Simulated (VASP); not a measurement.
# Si64C (a cell with a defect) in VASP: further runs, part 2 of 2

VASP 6.6.1. The steps go on from the part before.

### Step 3. Single point, HSE06

Input file POSCAR:

```
Si64C
1.0
   10.9394001200      0.0000000000      0.0000000000
    0.0000000000     10.9394001200      0.0000000000
    0.0000000000      0.0000000000     10.9394001200
Si C
64 1
Direct
    0.1250000000      0.1250000000      0.1250000000
    0.1250000000      0.3750000000      0.3750000000
    0.3750000000      0.1250000000      0.3750000000
    0.3750000000      0.3750000000      0.1250000000
    0.0000000000      0.0000000000      0.0000000000
    0.0000000000      0.2500000000      0.2500000000
    0.2500000000      0.0000000000      0.2500000000
    0.2500000000      0.2500000000      0.0000000000
    0.1250000000      0.1250000000      0.6250000000
    0.1250000000      0.3750000000      0.8750000000
    0.3750000000      0.1250000000      0.8750000000
    0.3750000000      0.3750000000      0.6250000000
    0.0000000000      0.0000000000      0.5000000000
    0.0000000000      0.2500000000      0.7500000000
    0.2500000000      0.0000000000      0.7500000000
    0.2500000000      0.2500000000      0.5000000000
    0.1250000000      0.6250000000      0.1250000000
    0.1250000000      0.8750000000      0.3750000000
    0.3750000000      0.6250000000      0.3750000000
    0.3750000000      0.8750000000      0.1250000000
    0.0000000000      0.5000000000      0.0000000000
    0.0000000000      0.7500000000      0.2500000000
    0.2500000000      0.5000000000      0.2500000000
    0.2500000000      0.7500000000      0.0000000000
    0.1250000000      0.6250000000      0.6250000000
    0.1250000000      0.8750000000      0.8750000000
    0.3750000000      0.6250000000      0.8750000000
    0.3750000000      0.8750000000      0.6250000000
    0.0000000000      0.5000000000      0.5000000000
    0.0000000000      0.7500000000      0.7500000000
    0.2500000000      0.5000000000      0.7500000000
    0.2500000000      0.7500000000      0.5000000000
    0.6250000000      0.1250000000      0.1250000000
    0.6250000000      0.3750000000      0.3750000000
    0.8750000000      0.1250000000      0.3750000000
    0.8750000000      0.3750000000      0.1250000000
    0.5000000000      0.0000000000      0.0000000000
    0.5000000000      0.2500000000      0.2500000000
    0.7500000000      0.0000000000      0.2500000000
    0.7500000000      0.2500000000      0.0000000000
    0.6250000000      0.1250000000      0.6250000000
    0.6250000000      0.3750000000      0.8750000000
    0.8750000000      0.1250000000      0.8750000000
    0.8750000000      0.3750000000      0.6250000000
    0.5000000000      0.0000000000      0.5000000000
    0.5000000000      0.2500000000      0.7500000000
    0.7500000000      0.0000000000      0.7500000000
    0.7500000000      0.2500000000      0.5000000000
    0.6250000000      0.6250000000      0.1250000000
    0.6250000000      0.8750000000      0.3750000000
    0.8750000000      0.6250000000      0.3750000000
    0.8750000000      0.8750000000      0.1250000000
    0.5000000000      0.5000000000      0.0000000000
    0.5000000000      0.7500000000      0.2500000000
    0.7500000000      0.5000000000      0.2500000000
    0.7500000000      0.7500000000      0.0000000000
    0.6250000000      0.6250000000      0.6250000000
    0.6250000000      0.8750000000      0.8750000000
    0.8750000000      0.6250000000      0.8750000000
    0.8750000000      0.8750000000      0.6250000000
    0.5000000000      0.5000000000      0.4314404820
    0.5000000000      0.7500000000      0.7500000000
    0.7500000000      0.5000000000      0.7500000000
    0.7500000000      0.7500000000      0.5000000000
    0.5000000000      0.5000000000      0.5690970000
```

Input file INCAR.step1:

```
SYSTEM = Si64C
PREC = Accurate ; ENCUT = 520
EDIFF = 1E-5 ; ISMEAR = -1
SIGMA = 0.01 ; LREAL = Auto
LASPH = .TRUE. ; NELM = 80
ALGO = Normal ; ISIF = 2
LWAVE = .TRUE. ; LCHARG = .FALSE.
NBANDS = 168 ; GGA = PE
LUSENCCL = .FALSE.
```

Input file INCAR.step2:

```
SYSTEM = Si64C
PREC = Accurate ; ENCUT = 520
EDIFF = 1E-6 ; ISMEAR = -1
SIGMA = 0.01 ; LREAL = Auto
LASPH = .TRUE. ; NELM = 80
ALGO = Normal ; ISIF = 2
LWAVE = .FALSE. ; LCHARG = .FALSE.
GGA = PE ; LHFCALC = .TRUE.
HFSCREEN = 0.2079 ; PRECFOCK = Fast
NBANDS = 168 ; ISTART = 1
LUSENCCL = .FALSE.
```

Input file KPOINTS:

```
Automatic mesh
0
G
  1 1 1
  0 0 0
```

Potentials or basis: VASP PAW PBE potentials, release 64 (Si, C).

On the command line:

```console
$ cat potpaw_PBE.64/Si/POTCAR potpaw_PBE.64/C/POTCAR > POTCAR
$ cp INCAR.step1 INCAR
$ mpirun -np 1 vasp_gam > vasp.out
$ cp INCAR.step2 INCAR
$ mpirun -np 1 vasp_gam > vasp.out
```

Wall time 2.4 min (1 × NVIDIA H100 80GB with 1 thread of Intel Xeon Platinum 8481C at 2.70GHz (Sapphire Rapids), shared host); peak memory 1.6 GiB.

It converged, with:

```
Free energy            : -399.7258 eV
Pressure               : 0.2 GPa
Largest force          : 12.860 eV/Å
Band gap on the k mesh : 0.77 eV
```

Forces in eV/Å, atoms in the order of the input:
```
Si   0.014  0.014  0.009
Si  -0.028  0.080 -0.015
Si   0.080 -0.028 -0.015
Si   0.030  0.030  0.030
Si   0.000  0.000  0.011
Si   0.012  0.015 -0.073
Si   0.015  0.012 -0.073
Si  -0.022 -0.022  0.009
Si   0.047  0.047  0.291
Si  -0.056  0.120  0.059
Si   0.120 -0.056  0.059
Si   1.692  1.692  1.038
Si   0.000  0.000 -0.035
Si  -0.008 -0.011 -0.010
Si  -0.011 -0.008 -0.010
Si   0.164  0.164 -0.494
Si  -0.017 -0.114  0.022
Si   0.049 -0.049 -0.186
Si  -3.347  3.347 -2.641
Si   0.114  0.017  0.022
Si   0.000  0.000  0.055
Si  -0.012 -0.015 -0.073
Si  -0.202  0.042 -0.403
Si   0.010 -0.010 -0.018
Si   0.044 -0.067  0.048
Si  -0.021  0.021 -0.021
Si   0.076 -0.076 -0.079
Si   0.067 -0.044  0.048
Si   0.000  0.000  0.033
Si   0.008  0.011 -0.010
Si  -0.068 -0.131 -0.101
Si   0.138 -0.138  0.414
Si  -0.114 -0.017  0.022
Si   3.347 -3.347 -2.641
Si  -0.049  0.049 -0.186
Si   0.017  0.114  0.022
Si   0.000  0.000  0.055
Si   0.042 -0.202 -0.403
Si  -0.015 -0.012 -0.073
Si  -0.010  0.010 -0.018
Si  -0.067  0.044  0.048
Si  -0.076  0.076 -0.079
Si   0.021 -0.021 -0.021
Si  -0.044  0.067  0.048
Si   0.000  0.000  0.033
Si  -0.131 -0.068 -0.101
Si   0.011  0.008 -0.010
Si  -0.138  0.138  0.414
Si  -0.030 -0.030  0.030
Si  -0.080  0.028 -0.015
Si   0.028 -0.080 -0.015
Si  -0.014 -0.014  0.009
Si   0.000  0.000  0.084
Si  -0.042  0.202 -0.403
Si   0.202 -0.042 -0.403
Si   0.022  0.022  0.009
Si  -1.692 -1.692  1.038
Si  -0.120  0.056  0.059
Si   0.056 -0.120  0.059
Si  -0.047 -0.047  0.291
Si   0.000  0.000 -7.913
Si   0.131  0.068 -0.101
Si   0.068  0.131 -0.101
Si  -0.164 -0.164 -0.494
C    0.000  0.000 12.860
```

Stress tensor (GPa, compression positive):
```
-0.94 -1.61  0.00
-1.61 -0.94  0.00
 0.00  0.00  2.54
```

Levels at points of the mesh, in eV from the valence-band top:
| k point | band 127 | band 128 | band 129 | band 130 | band 131 | band 132 | band 133 | band 134 |
| --- | --- | --- | --- | --- | --- | --- | --- | --- |
| (0.00, 0.00, 0.00) | -0.29 | -0.27 | -0.18 | 0.00 | 0.77 | 0.98 | 1.12 | 1.22 |

Caveat: the k points lie up to 0.57 Å⁻¹ apart; the PAW data sets were made with another functional, which shifts forces and pressure a little.
